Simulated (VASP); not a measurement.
# FeAs (Westerveldite): structure and properties in VASP, part 6 of 9

What structure and properties does LDA + U give FeAs (Westerveldite), and how near are they to the measured ones? The start is a cell from a database of measured crystal structures.

VASP 6.6.1; LDA, DFT+U (Fe d 5 eV), spin-polarised from a ferromagnetic start; plane waves and PAW (Fe, As).

Still holding for the runs below: The magnetic state follows from one typed start and may not be the lowest. Experiment finds antiferromagnetic order in this phase (below 69.6 K, arxiv:1012.5311), so this ferromagnetic run describes another state. A U on the itinerant d states of such a compound is hard to justify; it moves the bands at the Fermi level and favours large moments.

So far. Step 4 (Single point with fields (LDA + U)): In this run the pressure is -0.01 GPa, small enough to go on. Step 5 (Band structure (LDA + U)): There is no gap at this level. The relaxed cell has a, b, c = 5.714, 3.554, 6.055 Å (conventional setting).

The database entry behind the starting cell differs from later determinations by our own check (old inner coordinates), so it need not match the best structure at ambient conditions.

### Step 6. Density of states (LDA + U)

Here the states are counted by energy and projected on the atoms. The mesh is finer than in the run before.

File INCAR:

```
SYSTEM = FeAs
PREC = Accurate
ENCUT = 400
EDIFF = 1E-06
NELM = 100
ISMEAR = -5
SIGMA = 0.05
LREAL = .FALSE.
ALGO = Normal
GGA = CA
NBANDS = 57
ISPIN = 2
MAGMOM = 3.135 3.135 3.135 3.135 -0.111 -0.111 -0.111 -0.111
LDAU = .TRUE.
LDAUTYPE = 2
LDAUL = 2 -1
LDAUU = 5 0
LDAUJ = 0 0
LDAUPRINT = 1
LASPH = .TRUE.
LMAXMIX = 4
LORBIT = 11
LWAVE = .FALSE.
LCHARG = .FALSE.
KPAR = 4
NEDOS = 2001
```

File POSCAR:

```
FeAs
1.0
    5.7143988984      0.0000000000      0.0000000000
    0.0000000000      3.5539098179      0.0000000000
    0.0000000000      0.0000000000      6.0547204934
Fe As
4 4
Direct
    0.9890380728      0.7500000000      0.1942537985
    0.0109619272      0.2500000000      0.8057462015
    0.5109619272      0.2500000000      0.6942537985
    0.4890380728      0.7500000000      0.3057462015
    0.8061641613      0.7500000000      0.5828308464
    0.1938358387      0.2500000000      0.4171691536
    0.6938358387      0.2500000000      0.0828308464
    0.3061641613      0.7500000000      0.9171691536
```

File KPOINTS:

```
Automatic mesh
0
Gamma
6 9 6
0 0 0
```

The projector-augmented-wave data sets are Fe and As (LDA family, release 64).

Run with:

```bash
> mpirun -np 4 vasp_std
```

The program printed:

```text
[... set-up lines as in an earlier step ...]
 entering main loop
       N       E                     dE             d eps       ncg     rms          rms(c)
DAV:   1     0.360030973748E+03    0.36003E+03   -0.16384E+04 18240   0.790E+02
DAV:   2    -0.655051854406E+01   -0.36658E+03   -0.33359E+03 18430   0.221E+02
DAV:   3    -0.463408536111E+02   -0.39790E+02   -0.36492E+02 21281   0.843E+01
DAV:   4    -0.476058718731E+02   -0.12650E+01   -0.12548E+01 22101   0.156E+01
DAV:   5    -0.476234600348E+02   -0.17588E-01   -0.17571E-01 21320   0.165E+00    0.277E+01
DAV:   6    -0.478288051896E+02   -0.20535E+00   -0.35288E+01 22319   0.850E+01    0.346E+01
DAV:   7    -0.430452302781E+02    0.47836E+01   -0.13141E+01 22594   0.485E+01    0.101E+01
DAV:   8    -0.434167394547E+02   -0.37151E+00   -0.13308E+00 24926   0.562E+00    0.576E+00
DAV:   9    -0.437046150654E+02   -0.28788E+00   -0.17300E+00 27492   0.587E+00    0.270E+00
DAV:  10    -0.438674034999E+02   -0.16279E+00   -0.33644E-01 26306   0.235E+00    0.232E+00
DAV:  11    -0.441325190527E+02   -0.26512E+00   -0.71374E-01 26467   0.410E+00    0.155E+00
DAV:  12    -0.442656665801E+02   -0.13315E+00   -0.28607E-01 24876   0.272E+00    0.710E-01
DAV:  13    -0.442845402151E+02   -0.18874E-01   -0.45998E-02 23118   0.132E+00    0.277E-01
DAV:  14    -0.442851768801E+02   -0.63667E-03   -0.79888E-03 21804   0.619E-01    0.183E-01
DAV:  15    -0.442867156476E+02   -0.15388E-02   -0.20279E-03 24988   0.234E-01    0.112E-01
DAV:  16    -0.442872920695E+02   -0.57642E-03   -0.14896E-03 26564   0.185E-01    0.573E-02
DAV:  17    -0.442874368823E+02   -0.14481E-03   -0.28642E-04 24727   0.117E-01    0.417E-02
DAV:  18    -0.442875512094E+02   -0.11433E-03   -0.59847E-04 24622   0.153E-01    0.283E-02
DAV:  19    -0.442876019726E+02   -0.50763E-04   -0.19272E-04 26941   0.817E-02    0.186E-02
DAV:  20    -0.442876156588E+02   -0.13686E-04   -0.92091E-05 25646   0.535E-02    0.113E-02
DAV:  21    -0.442876063854E+02    0.92734E-05   -0.67784E-05 25571   0.475E-02    0.603E-03
DAV:  22    -0.442876083773E+02   -0.19919E-05   -0.86359E-06 19033   0.155E-02    0.300E-03
DAV:  23    -0.442876086290E+02   -0.25167E-06   -0.47170E-07 10588   0.381E-03
   1 F= -.44287609E+02 E0= -.44287609E+02  d E =0.000000E+00  mag=    11.8124
 -----------------------------------------------------------------------------
|                                                                             |
|           W    W    AA    RRRRR   N    N  II  N    N   GGGG   !!!           |
|           W    W   A  A   R    R  NN   N  II  NN   N  G    G  !!!           |
|           W    W  A    A  R    R  N N  N  II  N N  N  G       !!!           |
|           W WW W  AAAAAA  RRRRR   N  N N  II  N  N N  G  GGG   !            |
|           WW  WW  A    A  R   R   N   NN  II  N   NN  G    G                |
|           W    W  A    A  R    R  N    N  II  N    N   GGGG   !!!           |
|                                                                             |
|     Tetrahedron method does not include variations of the Fermi             |
|     occupations, so forces and stress will be inaccurate. We suggest        |
|     using a different smearing scheme ISMEAR = 1 or 2 for metals in         |
|     relaxations.                                                            |
|                                                                             |
 -----------------------------------------------------------------------------
```

Wall time 1.8 min (4 MPI ranks of Intel Xeon 6975P-C (Granite Rapids), shared host); peak memory 2.2 GiB.

From OUTCAR (step 6):

```text
   k-points           NKPTS =     80   k-points in BZ     NKDIM =     80   number of bands    NBANDS=     57

   NELECT =      52.0000    total number of electrons

atom =   1  type =  1  l = 2

 onsite density matrix

spin component  1

  0.9306  0.0019  0.0000 -0.0000  0.0000
  0.0019  0.9410  0.0000  0.0000  0.0000
  0.0000  0.0000  0.9453  0.0105 -0.0067
 -0.0000  0.0000  0.0105  0.9343  0.0077
  0.0000  0.0000 -0.0067  0.0077  0.9511

spin component  2

  0.5585 -0.2698 -0.0000  0.0000  0.0000
 -0.2698  0.6227 -0.0000 -0.0000  0.0000
 -0.0000 -0.0000  0.1247 -0.0699 -0.0323
  0.0000 -0.0000 -0.0699  0.1729 -0.0040
  0.0000  0.0000 -0.0323 -0.0040  0.1236

 occupancies and eigenvectors

  o =  0.0614  v =  0.0000  0.0000  0.0000  0.0000  0.0000  0.0000  0.0000 -0.7595 -0.4912 -0.4266      0.0000  0.0000  0.0000  0.0000  0.0000  0.0000  0.0000  0.0000  0.0000  0.0000
  o =  0.1346  v =  0.0000  0.0000  0.0000  0.0000  0.0000  0.0000  0.0000 -0.2571 -0.3757  0.8904      0.0000  0.0000  0.0000  0.0000  0.0000  0.0000  0.0000  0.0000  0.0000  0.0000
  o =  0.2252  v =  0.0000  0.0000  0.0000  0.0000  0.0000  0.0000 -0.0000  0.5976 -0.7859 -0.1590      0.0000  0.0000  0.0000  0.0000  0.0000  0.0000  0.0000  0.0000  0.0000  0.0000
  o =  0.3189  v =  0.0000  0.0000  0.0000  0.0000  0.0000 -0.7477 -0.6640 -0.0000  0.0000  0.0000      0.0000  0.0000  0.0000  0.0000  0.0000  0.0000  0.0000  0.0000  0.0000  0.0000
  o =  0.8623  v =  0.0000  0.0000  0.0000  0.0000  0.0000  0.6640 -0.7477 -0.0000  0.0000  0.0000      0.0000  0.0000  0.0000  0.0000  0.0000  0.0000  0.0000  0.0000  0.0000  0.0000
  o =  0.9242  v =  0.0000 -0.0000  0.5024 -0.7903  0.3507  0.0000  0.0000  0.0000  0.0000  0.0000      0.0000  0.0000  0.0000  0.0000  0.0000  0.0000  0.0000  0.0000  0.0000  0.0000
  o =  0.9303  v = -0.9848  0.1737  0.0000 -0.0000  0.0000  0.0000  0.0000  0.0000  0.0000  0.0000      0.0000  0.0000  0.0000  0.0000  0.0000  0.0000  0.0000  0.0000  0.0000  0.0000
  o =  0.9413  v = -0.1737 -0.9848 -0.0000  0.0000 -0.0000  0.0000  0.0000  0.0000  0.0000  0.0000      0.0000  0.0000  0.0000  0.0000  0.0000  0.0000  0.0000  0.0000  0.0000  0.0000
  o =  0.9510  v =  0.0000  0.0000 -0.7067 -0.6090 -0.3602  0.0000  0.0000  0.0000  0.0000  0.0000      0.0000  0.0000  0.0000  0.0000  0.0000  0.0000  0.0000  0.0000  0.0000  0.0000
  o =  0.9555  v =  0.0000 -0.0000 -0.4982  0.0669  0.8645  0.0000  0.0000  0.0000  0.0000  0.0000      0.0000  0.0000  0.0000  0.0000  0.0000  0.0000  0.0000  0.0000  0.0000  0.0000

atom =   2  type =  1  l = 2

 onsite density matrix

spin component  1

spin component  2

  0.5585 -0.2698 -0.0000  0.0000 -0.0000
 -0.2698  0.6227 -0.0000 -0.0000  0.0000
 -0.0000 -0.0000  0.1247 -0.0699 -0.0323
  0.0000 -0.0000 -0.0699  0.1729 -0.0040
 -0.0000  0.0000 -0.0323 -0.0040  0.1236

 occupancies and eigenvectors

  o =  0.0614  v =  0.0000  0.0000  0.0000  0.0000  0.0000  0.0000 -0.0000  0.7595  0.4912  0.4266      0.0000  0.0000  0.0000  0.0000  0.0000  0.0000  0.0000  0.0000  0.0000  0.0000
  o =  0.1346  v =  0.0000  0.0000  0.0000  0.0000  0.0000  0.0000  0.0000  0.2571  0.3757 -0.8904      0.0000  0.0000  0.0000  0.0000  0.0000  0.0000  0.0000  0.0000  0.0000  0.0000
  o =  0.2252  v =  0.0000  0.0000  0.0000  0.0000  0.0000  0.0000 -0.0000  0.5976 -0.7859 -0.1590      0.0000  0.0000  0.0000  0.0000  0.0000  0.0000  0.0000  0.0000  0.0000  0.0000
  o =  0.3189  v =  0.0000  0.0000  0.0000  0.0000  0.0000 -0.7477 -0.6640 -0.0000  0.0000 -0.0000      0.0000  0.0000  0.0000  0.0000  0.0000  0.0000  0.0000  0.0000  0.0000  0.0000
  o =  0.8623  v =  0.0000  0.0000  0.0000  0.0000  0.0000  0.6640 -0.7477 -0.0000  0.0000 -0.0000      0.0000  0.0000  0.0000  0.0000  0.0000  0.0000  0.0000  0.0000  0.0000  0.0000
  o =  0.9242  v =  0.0000  0.0000 -0.5024  0.7903 -0.3507  0.0000  0.0000  0.0000  0.0000  0.0000      0.0000  0.0000  0.0000  0.0000  0.0000  0.0000  0.0000  0.0000  0.0000  0.0000
[...]
o =  0.1346  v =  0.0000  0.0000  0.0000  0.0000  0.0000  0.0000  0.0000 -0.2571  0.3757  0.8904      0.0000  0.0000  0.0000  0.0000  0.0000  0.0000  0.0000  0.0000  0.0000  0.0000
  o =  0.2252  v =  0.0000  0.0000  0.0000  0.0000  0.0000  0.0000  0.0000  0.5976  0.7859 -0.1590      0.0000  0.0000  0.0000  0.0000  0.0000  0.0000  0.0000  0.0000  0.0000  0.0000
  o =  0.3189  v =  0.0000  0.0000  0.0000  0.0000  0.0000 -0.7477  0.6640 -0.0000 -0.0000 -0.0000      0.0000  0.0000  0.0000  0.0000  0.0000  0.0000  0.0000  0.0000  0.0000  0.0000
  o =  0.8623  v =  0.0000  0.0000  0.0000  0.0000  0.0000 -0.6640 -0.7477  0.0000  0.0000  0.0000      0.0000  0.0000  0.0000  0.0000  0.0000  0.0000  0.0000  0.0000  0.0000  0.0000
  o =  0.9242  v =  0.0000 -0.0000  0.5024  0.7903  0.3507  0.0000  0.0000  0.0000  0.0000  0.0000      0.0000  0.0000  0.0000  0.0000  0.0000  0.0000  0.0000  0.0000  0.0000  0.0000
  o =  0.9303  v = -0.9848 -0.1737 -0.0000  0.0000 -0.0000  0.0000  0.0000  0.0000  0.0000  0.0000      0.0000  0.0000  0.0000  0.0000  0.0000  0.0000  0.0000  0.0000  0.0000  0.0000
  o =  0.9413  v =  0.1737 -0.9848 -0.0000  0.0000 -0.0000  0.0000  0.0000  0.0000  0.0000  0.0000      0.0000  0.0000  0.0000  0.0000  0.0000  0.0000  0.0000  0.0000  0.0000  0.0000
  o =  0.9510  v =  0.0000 -0.0000  0.7067 -0.6090  0.3602  0.0000  0.0000  0.0000  0.0000  0.0000      0.0000  0.0000  0.0000  0.0000  0.0000  0.0000  0.0000  0.0000  0.0000  0.0000
  o =  0.9555  v =  0.0000 -0.0000 -0.4982 -0.0669  0.8645  0.0000  0.0000  0.0000  0.0000  0.0000      0.0000  0.0000  0.0000  0.0000  0.0000  0.0000  0.0000  0.0000  0.0000  0.0000

 E-fermi :   6.5402

 spin component 1
 k-point     1 :       0.0000    0.0000    0.0000
  band No.  band energies     occupation
    ...
     26       2.7606      1.00000
     27       2.9199      1.00000
     28       3.6435      1.00000
     29       4.3619      1.00000
     30       5.3146      1.00000
     31       7.8854     -0.18139
     32       7.8949      0.00000
     33       8.0366      0.00000
     34       8.2866      0.00000
     35       8.4132      0.00000
    ...

 k-point     2 :       0.1667    0.0000    0.0000
  band No.  band energies     occupation
    ...
     26       2.4473      1.00000
     27       2.7280      1.00000
     28       4.3395      1.00000
     29       4.6170      1.00000
     30       5.8951      1.00000
     31       7.3217     -0.09602
     32       7.7294      0.00000
     33       7.9360      0.00000
     34       8.1155      0.00000
     35       8.4096      0.00000
    ...

  Total        0.0429074     -0.2391951      0.2256709      0.0000000      0.0000000      0.0000000
  in kB        0.5590767     -3.1166774      2.9404585      0.0000000      0.0000000      0.0000000
  external PRESSURE =       0.1276193 kB  Pullay stress =       0.0000000 kB

 POSITION                                       TOTAL-FORCE (eV/Angst)
 -----------------------------------------------------------------------------------
      5.65176      2.66543      1.17615         0.004656     -0.000000      0.009367
      0.06264      0.88848      4.87857        -0.004656     -0.000000     -0.009367
      2.91984      0.88848      4.20351        -0.004656     -0.000000      0.009367
      2.79456      2.66543      1.85121         0.004656      0.000000     -0.009367
      4.60674      2.66543      3.52888         0.035436      0.000000      0.018851
      1.10766      0.88848      2.52584        -0.035436      0.000000     -0.018851
      3.96485      0.88848      0.50152        -0.035436      0.000000      0.018851
      1.74954      2.66543      5.55320         0.035436      0.000000     -0.018851
 -----------------------------------------------------------------------------------
    total drift:                                0.000000     -0.000000      0.000000

  FREE ENERGIE OF THE ION-ELECTRON SYSTEM (eV)
  ---------------------------------------------------
  free  energy   TOTEN  =       -44.2876086290 eV

  energy  without entropy=      -44.2876086290  energy(sigma->0) =      -44.28760863

 magnetization (x)
# of ion       s       p       d       tot
------------------------------------------
    1        0.025   0.015   3.096   3.136
    2        0.025   0.015   3.096   3.136
    3        0.025   0.015   3.096   3.136
    4        0.025   0.015   3.096   3.136
    5        0.026  -0.136   0.001  -0.109
    6        0.026  -0.136   0.001  -0.109
    7        0.026  -0.136   0.001  -0.109
    8        0.026  -0.136   0.001  -0.109
--------------------------------------------------
tot          0.203  -0.484  12.388  12.107

[... 7 parts as in an earlier step ...]

[... 14 further parts left out ...]
```

With tetrahedra the forces and stress of a metal are not exact derivatives of the energy.

Numbers from this step:

```yaml
electronic_steps: 23
irreducible_k_points: 80
free_energy_toten: -44.29 eV
fermi_energy: 6.540 eV
pressure: 0.01276 GPa
moment_of_the_cell_from_the_last_line_of_the_log: 11.81 μB
dos_at_the_fermi_level: 2.047 states/eV/cell
```

The density of states has structure finer than the step of the table below, so its rows give means over 1 eV, whole bins alone (the curve runs from -12.0 to 3.17 eV). Peaks (eV: height): total down -2.8: 5.24, -2.4: 6.67, 1.7: 7.35, 2.1: 7.62; total up -6.2: 14.4, -6.1: 11.2, -5.9: 12.6, -5.6: 11.3; Fe d up -6.2: 11.5, -6.1: 8.96, -5.9: 10.4, -5.6: 9.69; Fe d down -2.4: 3.84, 0.9: 4.07, 1.9: 5.75, 2.1: 6.10; As p up -6.7: 0.621, -6.2: 0.757, 0.6: 0.902, 1.5: 1.05.

States under -12.0 eV and over 3.2 eV are left out. Density of states against energy, zero at the Fermi level; means over each step; 7 of 12 lines; values in states/eV/cell:

| energy (eV) | total down | total up | Fe d up | Fe d down | As p up | As p down | Fe p up |
| --- | --- | --- | --- | --- | --- | --- | --- |
| -11 | 2.25 | 2.10 | 0.193 | 0.0719 | 0.0138 | 0.0176 | 0.0724 |
| -10 | 0.00284 | 0 | 0 | 1.3e-4 | 0 | 1.4e-5 | 0 |
| -9 | 0 | 0 | 0 | 0 | 0 | 0 | 0 |
| -8 | 0 | 0.0171 | 0.00632 | 0 | 0.00265 | 0 | 1.5e-4 |
| -7 | 0.0522 | 3.14 | 1.63 | 0.00432 | 0.405 | 0.0129 | 0.0565 |
| -6 | 1.81 | 8.97 | 7.24 | 0.146 | 0.445 | 0.463 | 0.104 |
| -5 | 1.55 | 6.35 | 5.35 | 0.178 | 0.225 | 0.411 | 0.0762 |
| -4 | 1.93 | 3.92 | 2.71 | 0.365 | 0.306 | 0.514 | 0.126 |
| -3 | 3.54 | 1.70 | 0.617 | 1.34 | 0.326 | 0.784 | 0.139 |
| -2 | 4.43 | 1.53 | 0.457 | 2.57 | 0.349 | 0.690 | 0.116 |
| -1 | 2.68 | 1.79 | 0.430 | 1.60 | 0.498 | 0.389 | 0.141 |
| 0 | 1.38 | 1.42 | 0.303 | 1.05 | 0.449 | 0.0489 | 0.101 |
| 1 | 4.13 | 2.08 | 0.384 | 3.28 | 0.773 | 0.133 | 0.127 |
| 2 | 6.09 | 1.24 | 0.226 | 4.70 | 0.537 | 0.341 | 0.0478 |

The finer mesh and the other smearing move the Fermi level by +0.06 eV from the 4×6×4 run, one measure of the sampling error in the zero of the bands above. Of the states within 0.3 eV of the Fermi level, the largest shares in the PAW spheres are Fe d 44 % and As p 20 %. The rest lies in smaller channels or between the spheres.

(Part 6 of 9 ends here.)

[Lines on the potential files, build, host, timing and source positions are cut from VASP's logs without a mark.]

[Logs are printed without paths, hosts, clocks, repeated set-up lines and the standing remarks that a program may print on its own settings, such as how far it seeks lower states.]

[Hosts, paths, dates, database ids (printed as entryN), source tags and the programs' standing remarks are cut or masked in the printed files.]

[A measured line is paired with the nearest computed mode of its activity, which favours agreement.]

[In band tables of VASP the shares of atoms and orbitals are scaled to a sum of 1 inside the atoms' spheres.]
